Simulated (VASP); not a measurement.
# Si (I4_1/amd) in VASP: single point with PBE

Aim: the single point of Si with PBE.

Program: VASP 6.6.1. These are calculated values, not measurements. Logs are shortened: lines on timing, memory, paths and dates and some standing lists are left out, and cuts for length are marked.

## (1) The cell of the first run

Symmetry: I4_1/amd, No. 141, tetragonal system. The conventional cell has a = 4.743 Å, b = 4.743 Å, c = 2.659 Å, α = 90.00°, β = 90.00°, γ = 90.00°. Within 3.3 Å of Si (site symmetry -4m2) lie 10 Si at 2.46 to 3.10 Å.

## (2) Single point, PBE

INCAR

```
PREC = Accurate
ENCUT = 520
EDIFF = 1E-7
ISMEAR = 0
SIGMA = 0.15
LREAL = False
LASPH = True
NELM = 100
ALGO = Normal
ISIF = 2
LWAVE = False
LCHARG = False
GGA = PE
NBANDS = 11
```

KPOINTS

```
Automatic mesh
0
Gamma
  20 20 20
```

POSCAR

```
Si
1.0
   -2.3713723045      2.3713723045      1.3292653899
    2.3713723045     -2.3713723045      1.3292653899
    2.3713723045      2.3713723045     -1.3292653899
Si
2
Direct
    0.2500000000      0.7500000000      0.5000000000
    0.5000000000      0.5000000000      0.0000000000
```

Potentials or basis: VASP PAW PBE potentials, release 64 (Si).

Started as:

```sh
$ cat potpaw_PBE.64/Si/POTCAR > POTCAR
$ mpirun -np 1 vasp_std > vasp.out
```

OUTCAR:

```text
PREC = Accurate
   ENCUT = 520
   EDIFF = 1E-7
   ISMEAR = 0
   LREAL = False
   LASPH = True
   NELM = 100
   ISIF = 2
   GGA = PE

 ion  position               nearest neighbor table
   1  0.250  0.750  0.500-   2 2.46   2 2.46   2 2.46   2 2.46   2 3.10   2 3.10   2 3.10   2 3.10

   2  0.500  0.500  0.000-   1 2.46   1 2.46   1 2.46   1 2.46   1 3.10   1 3.10   1 3.10   1 3.10

  LATTYP: Found a body centered tetragonal cell.
 ALAT       =     4.7427446090
 C/A-ratio  =     0.5605468983

  Lattice vectors:

 A1 = (  -2.3713723045,   2.3713723045,   1.3292653899)
 A2 = (   2.3713723045,  -2.3713723045,   1.3292653899)
 A3 = (   2.3713723045,   2.3713723045,  -1.3292653899)

Analysis of symmetry for initial positions (statically):
=====================================================================
 Subroutine PRICEL returns:
 Original cell was already a primitive cell.

 Routine SETGRP: Setting up the symmetry group for a
 body centered tetragonal supercell.

 Subroutine GETGRP returns: Found 16 space group operations
 (whereof  8 operations were pure point group operations)
 out of a pool of 16 trial point group operations.

The static configuration has the point symmetry D_2d.
 The point group associated with its full space group is D_4h.

Analysis of symmetry for dynamics (positions and initial velocities):
=====================================================================
 Subroutine PRICEL returns:
 Original cell was already a primitive cell.

 Routine SETGRP: Setting up the symmetry group for a
 body centered tetragonal supercell.

 Subroutine GETGRP returns: Found 16 space group operations
 (whereof  8 operations were pure point group operations)
 out of a pool of 16 trial point group operations.

The dynamic configuration has the point symmetry D_2d.
 The point group associated with its full space group is D_4h.

 Subroutine INISYM returns: Found 16 space group operations
 (whereof  8 operations are pure point group operations),
 and found     1 'primitive' translations

----------------------------------------------------------------------------------------

                                     Primitive cell

  volume of cell :      29.9000

  direct lattice vectors                    reciprocal lattice vectors
    -2.371372304  2.371372304  1.329265390     0.000000000  0.210848376  0.376147610
     2.371372304 -2.371372304  1.329265390     0.210848376  0.000000000  0.376147610
     2.371372304  2.371372304 -1.329265390     0.210848376  0.210848376  0.000000000

  length of vectors
     3.607458896  3.607458896  3.607458896     0.431212317  0.431212317  0.298184633

  position of ions in fractional coordinates (direct lattice)
     0.250000000  0.750000000  0.500000000
     0.500000000  0.500000000  0.000000000

  ion indices of the primitive-cell ions
   primitive index   ion index
                 1           1
                 2           2

----------------------------------------------------------------------------------------

 KPOINTS: Automatic mesh

Automatic generation of k-mesh.
 Grid dimensions read from file:
 generate k-points for:   20   20   20

 Generating k-lattice:

  Cartesian coordinates                     Fractional coordinates (reciprocal lattice)
     0.000000000  0.010542419  0.018807381     0.050000000  0.000000000  0.000000000
     0.010542419  0.000000000  0.018807381     0.000000000  0.050000000  0.000000000
     0.010542419  0.010542419  0.000000000     0.000000000  0.000000000  0.050000000

  Length of vectors
     0.021560616  0.021560616  0.014909232

  Shift w.r.t. Gamma in fractional coordinates (k-lattice)
     0.000000000  0.000000000  0.000000000

 Subroutine IBZKPT returns following result:
 ===========================================

 Found    641 irreducible k-points:

 Following reciprocal coordinates:
            Coordinates               Weight
  0.000000  0.000000  0.000000      1.000000
  0.050000  0.000000  0.000000      8.000000
  0.100000  0.000000 -0.000000      8.000000
  0.150000  0.000000  0.000000      8.000000
  0.200000  0.000000 -0.000000      8.000000
  0.250000  0.000000 -0.000000      8.000000
[... 16 lines left out ...]
 -0.400000  0.050000  0.000000     16.000000
 -0.350000  0.050000  0.000000     16.000000
 [... further k-points ...]
   k-points           NKPTS =    641   k-points in BZ     NKDIM =    641   number of bands    NBANDS=     11
   number of dos      NEDOS =    301   number of ions     NIONS =      2
   total plane-waves  NPLWV =  21952
   dimension x,y,z NGX =    28 NGY =   28 NGZ =   28
   dimension x,y,z NGXF=    56 NGYF=   56 NGZF=   56
   ions per type =               2
   NGX,Y,Z   is equivalent  to a cutoff of  12.90, 12.90, 12.90 a.u.
   NGXF,Y,Z  is equivalent  to a cutoff of  25.81, 25.81, 25.81 a.u.
 SYSTEM =  unknown system
   PREC   = accura    normal or accurate (medium, high low for compatibility)
   ISTART =      0    job   : 0-new  1-cont  2-samecut
   ICHARG =      2    charge: 1-file 2-atom 10-const
   ISPIN  =      1    spin polarized calculation?
   LNONCOLLINEAR =      F non collinear calculations
   LSORBIT =      F    spin-orbit coupling
   LASPH  =      T    aspherical Exc in radial PAW
   ENCUT  =  520.0 eV  38.22 Ry    6.18 a.u.   6.71  6.71  6.71*2*pi/ulx,y,z
   NELM   =    100;   NELMIN=  2; NELMDL= -5     # of ELM steps
   EDIFF  = 0.1E-06   stopping-criterion for ELM
   LREAL  =      F    real-space projection
   EDIFFG = 0.1E-05   stopping-criterion for IOM
   NSW    =      0    number of steps for IOM
   IBRION =     -1    ionic relax: 0-MD 1-quasi-New 2-CG
   NFREE  =      0    steps in history (QN), initial steepest desc. (CG)
   ISIF   =      2    stress and relaxation
   ISYM   =      2    0-nonsym 1-usesym 2-fastsym
   POTIM  = 0.5000    time-step for ionic-motion
   TEBEG  =    0.0;   TEEND  =   0.0 temperature during run
   PSTRESS=    0.0 pullay stress
   NELECT =       8.0000    total number of electrons
   NUPDOWN=      -1.0000    fix difference up-down
   EMIN   =  10.00;   EMAX   =-10.00  energy-range for DOS
   EFERMI =   0.00;   METHOD = LEGACY
   ISMEAR =     0;   SIGMA  =   0.15  broadening in eV -4-tet -1-fermi 0-gaus
   EFERMI_NEDOS =   21; number of points for ismear=-14 and -15
   IALGO  =     38    algorithm
   IMIX   =      4    mixing-type and parameters
     AMIX     =   0.40;   BMIX     =  1.00
     AMIX_MAG =   1.60;   BMIX_MAG =  1.00
  volume/ion in A,a.u.               =      14.95       100.89
  Fermi-wavevector in a.u.,A,eV,Ry     =   1.054908  1.993486 15.140973  1.112830
  Thomas-Fermi vector in A             =   2.190086
   LORBIT       =      0    0 simple, 1 ext, 2 COOP (PROOUT), +10 PAW based schemes
   GGA     = PE    functional components
   LHFCALC =     F    Hartree Fock is set to
   AEXX    =    0.0000 exact exchange contribution
   IVDW    =     0    specifies the selected vdW correction
   LEPSILON=     F    determine dielectric tensor
   LRPA    =     F    only Hartree local field effects (RPA)
 non-spin polarized calculation
 Gauss-broadening in eV      SIGMA  =   0.15
  energy-cutoff  :      520.00
  volume of cell :       29.90
 maximum number of plane-waves:       820
   NGX = 13   NGY = 13   NGZ = 13

 number of electron       8.0000000 magnetization

 Free energy of the ion-electron system (eV)
  ---------------------------------------------------
  ext. energy  EPLUGINS =         0.00000000
  ---------------------------------------------------
  free energy    TOTEN  =       -10.26158501 eV

  energy without entropy =      -10.25341623  energy(sigma->0) =      -10.25750062

 E-fermi :   9.4087     XC(G=0): -10.9835

 val. band max:        9.3959616116   @ k =  -0.1500   0.3500   0.1500
 cond. band min:       9.4090306561   @ k =   0.3500   0.3000   0.0000
 fundamental gap:      0.0130690446
 Fermi energy:         9.4087173627

 k-point     1 :       0.0000    0.0000    0.0000
  band No.  band energies     occupation
      1      -4.5096      2.00000
      2       6.9504      2.00000
      3       6.9504      2.00000
      4       7.6565      2.00000
      5      10.9507      0.00000
      6      16.9162      0.00000
      7      18.5329      0.00000
      8      18.5433      0.00000
      9      18.5433      0.00000
     10      19.6556      0.00000
     11      20.1257      0.00000

 k-point     2 :       0.0500    0.0000    0.0000
  band No.  band energies     occupation
      1      -4.4427      2.00000
      2       6.6686      2.00000
      3       6.9140      2.00000
      4       8.0519      2.00000
      5      11.1092      0.00000
      6      16.4722      0.00000
      7      17.5056      0.00000
      8      18.4165      0.00000
      9      18.4186      0.00000
     10      19.7221      0.00000
     11      20.5695      0.00000

 k-point     3 :       0.1000    0.0000   -0.0000
  band No.  band energies     occupation
      1      -4.2420      2.00000
      2       6.2947      2.00000
      3       6.8288      2.00000
      4       8.7595      2.00000
      5      11.5571      0.00000
      6      15.4226      0.00000
      7      15.9976      0.00000
      8      17.7862      0.00000
      9      17.9082      0.00000
     10      19.0538      0.00000
     11      20.9129      0.00000

 k-point     4 :       0.1500    0.0000    0.0000
  band No.  band energies     occupation
      1      -3.9081      2.00000
      2       6.0129      2.00000
      3       6.7444      2.00000
      4       9.5607      0.15177
      5      12.2304      0.00000
      6      13.9570      0.00000
      7      14.5882      0.00000
      8      16.9358      0.00000
      9      16.9561      0.00000
     10      18.2795      0.00000
     11      20.6384      0.00000
[... 239 lines left out ...]
 k-point    22 :      -0.4500    0.0500    0.0000
  band No.  band energies     occupation
      1      -0.0190      2.00000
      2       4.4653      2.00000
      3       6.0458      2.00000
      4       7.2603      2.00000
      5       9.2248      1.91713
      6      11.5203      0.00000
      7      13.7393      0.00000
      8      15.3597      0.00000
      9      17.3904      0.00000
     10      19.5813      0.00000
     11      22.2802      0.00000

 k-point    23 :      -0.4000    0.0500    0.0000
  band No.  band energies     occupation
      1      -1.0174      2.00000
      2       5.2710      2.00000
      3       6.3539      2.00000
      4       7.0497      2.00000
      5      10.0457      0.00000
      6      12.3062      0.00000
      7      14.0045      0.00000
      8      14.8729      0.00000
      9      16.8131      0.00000
     10      18.1474      0.00000
     11      22.1315      0.00000

 k-point    24 :      -0.3500    0.0500    0.0000
  band No.  band energies     occupation
      1      -1.8986      2.00000
      2       5.2013      2.00000
      3       6.7343      2.00000
      4       7.8991      2.00000
      5      10.9838      0.00000
      6      13.1550      0.00000
      7      13.8413      0.00000
      8      14.4926      0.00000
      9      16.6486      0.00000
     10      17.1104      0.00000
     11      21.4777      0.00000

 [... further k-points ...]
[... 5 lines left out ...]
  --------------------------------------------------------------------------------------
  -------------------------------------------------------------------------------------
  Total        0.7207604      0.7207604      0.3330574      0.0000000     -0.0000000      0.0000000
  in kB       38.6216065     38.6216065     17.8467223      0.0000000     -0.0000000      0.0000000
  external PRESSURE =      31.6966451 kB  Pullay stress =       0.0000000 kB

 VOLUME and BASIS-vectors are now :
 -----------------------------------------------------------------------------
  energy-cutoff  :      520.00
  volume of cell :       29.90
      direct lattice vectors                 reciprocal lattice vectors
    -2.371372304  2.371372304  1.329265390     0.000000000  0.210848376  0.376147610
     2.371372304 -2.371372304  1.329265390     0.210848376  0.000000000  0.376147610
     2.371372304  2.371372304 -1.329265390     0.210848376  0.210848376  0.000000000

 POSITION                                       TOTAL-FORCE (eV/Angst)
 -----------------------------------------------------------------------------------
      2.37137     -0.00000      0.66463         0.000000     -0.000000      0.000000
      0.00000      0.00000      1.32927        -0.000000      0.000000     -0.000000
 -----------------------------------------------------------------------------------
    total drift:                                0.000000      0.000000      0.000000

  FREE ENERGIE OF THE ION-ELECTRON SYSTEM (eV)
  ---------------------------------------------------
  free  energy   TOTEN  =       -10.2615850127 eV

  energy  without entropy=      -10.2534162281  energy(sigma->0) =      -10.25750062
```

Run time: 6.7 min. Hardware: 1 thread of AMD EPYC 7R13, shared host; peak memory 0.25 GiB.

Results:

```yaml
Free_energy: -10.2616 eV
Pressure: 3.2 GPa
Band_gap_on_the_k_mesh: zero (band 4 reaches 11.92 eV, above the bottom of band 5 at 5.15 eV)
```
